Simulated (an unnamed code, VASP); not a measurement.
# In2CoS4 in two plane-wave programs, part 2 of 2

Wanted: the spread between two codes on one cell, functional and k mesh. The cell is taken from a series of runs on this material, whose earlier steps may have relaxed, scaled, displaced or heated it; both programs get it as it stands.

VASP 6.6.1 and the unnamed code.

So far: The starting structure; the unnamed code: relaxation of cell and atoms, PBE.

### 3. VASP: relaxation of cell and atoms, PBE

Level of this step: PBE, spin-polarised from a ferromagnetic start; plane waves and PAW (In_d, Co, S) (VASP).

The same cell, functional, mesh and smearing now go to VASP, with its own data sets.

Lines of VASP's logs that name or quote its potential files are left out.

The input, INCAR:

```
SYSTEM = In2CoS4
PREC = Accurate
ENCUT = 600
EDIFF = 1E-07
NELM = 200
ISMEAR = 0
SIGMA = 0.1
LREAL = .FALSE.
ALGO = Normal
GGA = PE
NBANDS = 83
ISPIN = 2
MAGMOM = 0.01 0.01 0.01 0.01 2.21 2.21 0.09 0.09 0.09 0.09 0.09 0.09 0.09 0.09
LASPH = .TRUE.
LMAXMIX = 4
LORBIT = 11
LWAVE = .FALSE.
LCHARG = .FALSE.
ISIF = 3
IBRION = 2
NSW = 80
EDIFFG = -0.005
GGA_COMPAT = .FALSE.
NELMIN = 4
KPAR = 4
```

The input, POSCAR:

```
In2CoS4
1.0
    0.0000000000      5.3050100000      5.3050100000
    5.3050100000      0.0000000000      5.3050100000
    5.3050100000      5.3050100000      0.0000000000
In Co S
4 2 8
Direct
    0.1250000000      0.6250000000      0.6250000000
    0.6250000000      0.6250000000      0.6250000000
    0.6250000000      0.1250000000      0.6250000000
    0.6250000000      0.6250000000      0.1250000000
    0.0000000000      0.0000000000      0.0000000000
    0.2500000000      0.2500000000      0.2500000000
    0.8743200296      0.8743200296      0.8743200296
    0.8729600887      0.3756799704      0.3756799704
    0.3756799704      0.3756799704      0.8729600887
    0.3756799704      0.8729600887      0.3756799704
    0.8743200296      0.8743200296      0.3770399113
    0.8743200296      0.3770399113      0.8743200296
    0.3756799704      0.3756799704      0.3756799704
    0.3770399113      0.8743200296      0.8743200296
```

The input, KPOINTS:

```
Automatic mesh
0
Gamma
6 6 6
0 0 0
```

Potentials, in the order of the species: In_d, Co and S (PBE family, release 64).

Launch:

```
> mpirun -np 4 vasp_std
```

Numbers of over 12 decimals in the logs are rounded to 6 here.

The program printed:

```text
[banner, memory and clock lines left out]
running    4 mpi-ranks, on    1 nodes
 distrk:  each k-point on    1 cores,    4 groups
 distr:  one band on    1 cores,    1 groups

 POSCAR found type information on POSCAR InCoS
 POSCAR found :  3 types and      14 ions
 LDA part: xc-table for (Slater+PW92), standard interpolation
 POSCAR, INCAR and KPOINTS ok, starting setup
 FFT: planning ... GRIDC
 FFT: planning ... GRID_SOFT
 FFT: planning ... GRID
 WAVECAR not read
 entering main loop
       N       E                     dE             d eps       ncg     rms          rms(c)
DAV:   1     0.136914470191E+04    0.13691E+04   -0.53212E+04  5336   0.177E+03
DAV:   2     0.205020945177E+03   -0.11641E+04   -0.11028E+04  5312   0.478E+02
DAV:   3    -0.412362111984E+02   -0.24626E+03   -0.22754E+03  5837   0.206E+02
DAV:   4    -0.689233553710E+02   -0.27687E+02   -0.26733E+02  6877   0.655E+01
DAV:   5    -0.702644853192E+02   -0.13411E+01   -0.13323E+01  7477   0.151E+01    0.334E+01
DAV:   6    -0.108592873885E+03   -0.38328E+02   -0.12632E+02  7213   0.105E+02    0.846E+01
DAV:   7    -0.678235405766E+02    0.40769E+02   -0.55724E+01  7154   0.858E+01    0.327E+01
DAV:   8    -0.625925444162E+02    0.52310E+01   -0.23714E+01  7373   0.556E+01    0.146E+01
DAV:   9    -0.634056124154E+02   -0.81307E+00   -0.70611E+00  7090   0.114E+01    0.652E+00
DAV:  10    -0.630365769408E+02    0.36904E+00   -0.68003E-01  8376   0.616E+00    0.389E+00
DAV:  11    -0.629588835439E+02    0.77693E-01   -0.21658E-01  7660   0.294E+00    0.228E+00
DAV:  12    -0.629402983059E+02    0.18585E-01   -0.51484E-02  7344   0.313E+00    0.786E-01
DAV:  13    -0.629452376032E+02   -0.49393E-02   -0.36196E-02  7008   0.717E-01    0.574E-01
DAV:  14    -0.629440632478E+02    0.11744E-02   -0.32836E-03  7024   0.538E-01    0.377E-01
DAV:  15    -0.629432224050E+02    0.84084E-03   -0.13648E-03  8093   0.322E-01    0.161E-01
DAV:  16    -0.629431386835E+02    0.83722E-04   -0.62879E-04  7856   0.164E-01    0.502E-02
DAV:  17    -0.629431477335E+02   -0.90500E-05   -0.75380E-05  7529   0.373E-02    0.399E-02
DAV:  18    -0.629431480451E+02   -0.31166E-06   -0.21527E-05  7208   0.532E-02    0.129E-02
DAV:  19    -0.629431496896E+02   -0.16445E-05   -0.59076E-06  6111   0.936E-03    0.677E-03
DAV:  20    -0.629431500440E+02   -0.35436E-06   -0.46333E-07  5912   0.457E-03    0.297E-03
DAV:  21    -0.629431501760E+02   -0.13198E-06   -0.39216E-07  5047   0.255E-03    0.275E-03
DAV:  22    -0.629431501745E+02    0.14807E-08   -0.52414E-08  4368   0.139E-03
   1 F= -.62943150E+02 E0= -.62936281E+02  d E =-.629432E+02  mag=     6.0001
[...]
2 F= -.62945295E+02 E0= -.62938866E+02  d E =-.214484E-02  mag=     6.0000
[...]
3 F= -.62945519E+02 E0= -.62939309E+02  d E =-.236927E-02  mag=     6.0000
[...]
4 F= -.62946080E+02 E0= -.62940127E+02  d E =-.560540E-03  mag=     6.0000
 trial-energy change:   -0.000561  1 .order   -0.000551   -0.001334    0.000232
 step:   0.9453(harm=  0.9402)  dis= 0.00168  next Energy=   -62.946097 (dE=-0.577E-03)
 bond charge predicted
       N       E                     dE             d eps       ncg     rms          rms(c)
DAV:   1    -0.629461294432E+02   -0.49457E-04   -0.26878E-03  6858   0.325E-01    0.662E-02
DAV:   2    -0.629461411593E+02   -0.11716E-04   -0.37420E-04  7200   0.237E-01    0.728E-02
DAV:   3    -0.629461038314E+02    0.37328E-04   -0.11028E-04  7039   0.162E-01    0.264E-02
DAV:   4    -0.629461003301E+02    0.35013E-05   -0.18292E-05  7319   0.306E-02    0.124E-02
DAV:   5    -0.629460985751E+02    0.17550E-05   -0.18632E-06  7932   0.186E-02    0.723E-03
DAV:   6    -0.629460973271E+02    0.12480E-05   -0.11846E-06  6337   0.681E-03    0.237E-03
DAV:   7    -0.629460968300E+02    0.49710E-06   -0.10800E-07  3489   0.420E-03    0.113E-03
DAV:   8    -0.629460966865E+02    0.14355E-06   -0.12766E-07  3019   0.237E-03    0.754E-04
DAV:   9    -0.629460966410E+02    0.45467E-07   -0.30968E-08  2882   0.116E-03
   5 F= -.62946097E+02 E0= -.62940107E+02  d E =-.577198E-03  mag=     6.0000
 curvature:  -0.68 expect dE=-0.694E-05 dE for cont linesearch -0.101E-07
 trial: gam=-0.04118 g(F)=  0.128E-05 g(S)=  0.899E-05 ort =-0.509E-05 (trialstep = 0.107E+01)
 search vector abs. value=  0.136E-04
 reached required accuracy - stopping structural energy minimisation
```

Hardware: 4 MPI ranks of Intel Xeon Platinum 8488C (Sapphire Rapids), shared host.

Parts of OUTCAR (step 3):

```text
ion  position               nearest neighbor table
   1  0.125  0.625  0.625-   9 2.65  10 2.65  11 2.65  12 2.65   7 2.65  13 2.65   2 3.75   4 3.75
                             3 3.75   2 3.75   3 3.75   4 3.75
   2  0.625  0.625  0.625-   8 2.65   9 2.65  10 2.65  11 2.65  12 2.65  14 2.65   1 3.75   3 3.75
                             4 3.75   4 3.75   3 3.75   1 3.75
   3  0.625  0.125  0.625-   8 2.65   9 2.65  11 2.65  14 2.65  13 2.65   7 2.65   2 3.75   4 3.75
                             1 3.75   2 3.75   4 3.75   1 3.75
   4  0.625  0.625  0.125-   8 2.65  10 2.65  12 2.65  14 2.65  13 2.65   7 2.65   2 3.75   1 3.75
                             2 3.75   3 3.75   3 3.75   1 3.75
   5  0.000  0.000  0.000-   7 2.31  11 2.31  12 2.31  14 2.31
   6  0.250  0.250  0.250-  13 2.31   9 2.31  10 2.31   8 2.31
   7  0.874  0.874  0.874-   5 2.31   3 2.65   4 2.65   1 2.65
   8  0.873  0.376  0.376-   6 2.31   4 2.65   3 2.65   2 2.65
   9  0.376  0.376  0.873-   6 2.31   3 2.65   1 2.65   2 2.65
  10  0.376  0.873  0.376-   6 2.31   4 2.65   1 2.65   2 2.65
  11  0.874  0.874  0.377-   5 2.31   3 2.65   1 2.65   2 2.65
  12  0.874  0.377  0.874-   5 2.31   4 2.65   1 2.65   2 2.65
  13  0.376  0.376  0.376-   6 2.31   3 2.65   4 2.65   1 2.65
  14  0.377  0.874  0.874-   5 2.31   4 2.65   3 2.65   2 2.65

  LATTYP: Found a face centered cubic cell.
 ALAT       =    10.6100200000

 Subroutine GETGRP returns: Found 48 space group operations
 (whereof 24 operations were pure point group operations)

The static configuration has the point symmetry T_d .
 The point group associated with its full space group is O_h .

 Found     16 irreducible k-points:

   k-points           NKPTS =     16   k-points in BZ     NKDIM =     16   number of bands    NBANDS=     83

   dimension x,y,z NGX =    60 NGY =   60 NGZ =   60
   dimension x,y,z NGXF=   120 NGYF=  120 NGZF=  120

   ENCUT  =  600.0 eV  44.10 Ry    6.64 a.u.  14.98 14.98 14.98*2*pi/ulx,y,z

   NELECT =     118.0000    total number of electrons

 k-points in reciprocal lattice and weights: Automatic mesh
   0.00000000  0.00000000  0.00000000       0.005
   0.16666667  0.00000000  0.00000000       0.037
   0.33333333  0.00000000  0.00000000       0.037
   0.50000000  0.00000000  0.00000000       0.019
   0.16666667  0.16666667  0.00000000       0.028
   0.33333333  0.16666667  0.00000000       0.111
   0.50000000  0.16666667  0.00000000       0.111
  -0.33333333  0.16666667  0.00000000       0.111
  -0.16666667  0.16666667  0.00000000       0.056
[...]
-0.33333333  0.33333333  0.16666667       0.111
  -0.33333333  0.50000000  0.16666667       0.056

 average (electrostatic) potential at core
       1 -95.7401       2 -95.7401       3 -95.7401       4 -95.7401       5 -83.5676
       6 -83.5676       7 -85.9028       8 -85.9028       9 -85.9028      10 -85.9028
      11 -85.9028      12 -85.9028      13 -85.9028      14 -85.9028

 E-fermi :   5.3280

 spin component 1
 k-point     1 :       0.0000    0.0000    0.0000
  band No.  band energies     occupation
    ...
     58       4.7486      1.00000
     59       4.7486      1.00000
     60       4.7486      1.00000
     61       4.8121      1.00000
     62       4.8121      1.00000
     63       6.3285      0.00000
     64       6.4100      0.00000
     65       6.4100      0.00000
     66       6.4100      0.00000
     67       7.8239      0.00000
    ...

 k-point     2 :       0.1667    0.0000    0.0000
  band No.  band energies     occupation
    ...
     58       4.5422      1.00000
     59       4.5705      1.00000
     60       4.5705      1.00000
     61       4.8541      1.00000
     62       4.8541      1.00000
     63       6.5836      0.00000
     64       6.6345      0.00000
     65       6.6345      0.00000
     66       6.9357      0.00000
     67       8.1845      0.00000
    ...

 k-point     3 :       0.3333    0.0000    0.0000
  band No.  band energies     occupation
    ...
     58       4.2701      1.00000
     59       4.5602      1.00000
     60       4.5602      1.00000
     61       4.8836      1.00000
     62       4.8837      1.00000
     63       7.0249      0.00000
     64       7.1323      0.00000
     65       7.1323      0.00000
     66       7.7616      0.00000
     67       8.5731      0.00000
    ...

 k-point     4 :       0.5000    0.0000    0.0000
  band No.  band energies     occupation
    ...
     58       4.0860      1.00000
     59       4.5575      1.00000
     60       4.5575      1.00000
     61       4.8928      1.00000
     62       4.8928      1.00000
     63       7.2949      0.00000
     64       7.4248      0.00000
     65       7.4248      0.00000
     66       8.0981      0.00000
     67       8.5975      0.00000
    ...

 k-point     5 :       0.1667    0.1667    0.0000
  band No.  band energies     occupation
    ...
     58       4.5221      1.00000
     59       4.5320      1.00000
     60       4.6380      1.00000
     61       4.6380      1.00000
     62       4.8119      1.00000
     63       6.5705      0.00000
     64       6.7877      0.00000
     65       6.7877      0.00000
     66       7.0896      0.00000
     67       8.3315      0.00000
    ...

 k-point     6 :       0.3333    0.1667    0.0000
  band No.  band energies     occupation
    ...
     58       4.4168      1.00000
     59       4.4219      1.00000
     60       4.5744      1.00000
     61       4.6801      1.00000
     62       4.8235      1.00000
     63       6.9826      0.00000
     64       7.1912      0.00000
     65       7.2386      0.00000
     66       7.7489      0.00000
     67       8.8057      0.00000
    ...

  Total       -0.0294914     -0.0294914     -0.0294914      0.0000000      0.0000000      0.0000000
  in kB       -0.1575486     -0.1575486     -0.1575486      0.0000000      0.0000000      0.0000000
  external PRESSURE =      -0.1575486 kB  Pullay stress =       0.0000000 kB

  energy-cutoff  :      600.00
  volume of cell :      299.91
      direct lattice vectors                 reciprocal lattice vectors
    -0.000000000  5.312760689  5.312760689    -0.094113029  0.094113029  0.094113029
     5.312760689  0.000000000  5.312760689     0.094113029 -0.094113029  0.094113029
     5.312760689  5.312760689 -0.000000000     0.094113029  0.094113029 -0.094113029

 POSITION                                       TOTAL-FORCE (eV/Angst)
 -----------------------------------------------------------------------------------
      6.64095      3.98457      3.98457         0.000000      0.000000      0.000000
      6.64095      6.64095      6.64095         0.000000      0.000000      0.000000
      3.98457      6.64095      3.98457         0.000000      0.000000      0.000000
      3.98457      3.98457      6.64095         0.000000      0.000000      0.000000
      0.00000      0.00000      0.00000         0.000000      0.000000      0.000000
      2.65638      2.65638      2.65638         0.000000      0.000000      0.000000
      9.28542      9.28542      9.28542         0.001051      0.001051      0.001051
      3.99648      6.62904      6.62904        -0.001051      0.001051      0.001051
      6.62904      6.62904      3.99648         0.001051      0.001051     -0.001051
      6.62904      3.99648      6.62904         0.001051     -0.001051      0.001051
      6.65286      6.65286      9.28542        -0.001051     -0.001051      0.001051
      6.65286      9.28542      6.65286        -0.001051      0.001051     -0.001051
      3.99648      3.99648      3.99648        -0.001051     -0.001051     -0.001051
      9.28542      6.65286      6.65286         0.001051     -0.001051     -0.001051
 -----------------------------------------------------------------------------------
    total drift:                               -0.000000      0.000000      0.000000

  FREE ENERGIE OF THE ION-ELECTRON SYSTEM (eV)
  ---------------------------------------------------
  free  energy   TOTEN  =       -62.9460966410 eV

  energy  without entropy=      -62.9341178961  energy(sigma->0) =      -62.94010727

 reached required accuracy - stopping structural energy minimisation

 total charge
# of ion       s       p       d       tot
------------------------------------------
    1        0.740   0.605   9.950  11.295
    2        0.740   0.605   9.950  11.295
    3        0.740   0.605   9.950  11.295
    4        0.740   0.605   9.950  11.295
    5        0.361   0.369   7.155   7.885
    6        0.361   0.369   7.155   7.885
    7        1.337   2.378   0.000   3.715
    8        1.337   2.378   0.000   3.715
    9        1.337   2.378   0.000   3.715
   10        1.337   2.378   0.000   3.715
   11        1.337   2.378   0.000   3.715
   12        1.337   2.378   0.000   3.715
   13        1.337   2.378   0.000   3.715
   14        1.337   2.378   0.000   3.715
--------------------------------------------------
tot         14.378  22.182  54.109  90.669

 magnetization (x)
# of ion       s       p       d       tot
------------------------------------------
    1       -0.002   0.012   0.008   0.018
    2       -0.002   0.012   0.008   0.018
    3       -0.002   0.012   0.008   0.018
    4       -0.002   0.012   0.008   0.018
    5        0.017   0.046   2.193   2.255
    6        0.017   0.046   2.193   2.255
    7        0.008   0.081   0.000   0.089
    8        0.008   0.081   0.000   0.089
    9        0.008   0.081   0.000   0.089
   10        0.008   0.081   0.000   0.089
   11        0.008   0.081   0.000   0.089
   12        0.008   0.081   0.000   0.089
   13        0.008   0.081   0.000   0.089
   14        0.008   0.081   0.000   0.089
--------------------------------------------------
tot          0.090   0.790   4.418   5.299

[... 6 further parts left out ...]
```

The run keeps the 48 symmetry operations of its start, so it cannot find a distortion of lower symmetry.

### 4. Comparison

Known differences besides the potentials themselves: VASP starts from the moments at which the unnamed code ended; the data sets hold 134 valence electrons in the unnamed code (on its default PAW (the set named soft_2) files) and 118 in VASP; the cutoff is 420 eV in the unnamed code and 600 eV in VASP; site moments are counted in spheres of each program's own size. Total energies have different zeros and are not compared.

The two programs side by side:

```tsv
quantity	unnamed code	VASP	difference
volume (Å³)	299.95	299.91	+0.01 %
edge a after relaxation, in the typed setting (Å)	7.514	7.513	+0.00 %
total moment (μB)	6.00	6.00	0.00
moment on Co6 (μB)	2.21	2.25	-0.04
moment on Co5 (μB)	2.21	2.25	-0.04
moment on S8 (μB)	0.09	0.09	0.00
moment on S7 (μB)	0.09	0.09	0.00
moment on S12 (μB)	0.09	0.09	0.00
moment on S11 (μB)	0.09	0.09	0.00
moment on S10 (μB)	0.09	0.09	0.00
moment on S9 (μB)	0.09	0.09	0.00
```

### 5. Outcome

* difference in volume (relaxation of cell and atoms, PBE): 0.015 %

What this shows: The difference in volume is 0.015 % (relaxation of cell and atoms, PBE), within the 1.2 % picked in this series as the mark of a large difference, as far as the stopping tolerances let one tell. The data sets hold unlike numbers of valence electrons (134 in the unnamed code and 118 in VASP), so part of the differences may come from the potentials. 1 further pair of this series is not shown here. How closely two codes agree says nothing of how well the functional describes the real material.

[Lines on the potential files, build, host, timing and source positions are cut from VASP's logs without a mark.]

[Logs are printed without paths, hosts, clocks, repeated set-up lines and the standing remarks that a program may print on its own settings, such as how far it seeks lower states.]

[Hosts, paths, dates, database ids (printed as entryN), source tags and the programs' standing remarks are cut or masked in the printed files.]

[VASP runs that did not converge can be left out without a line of their own.]
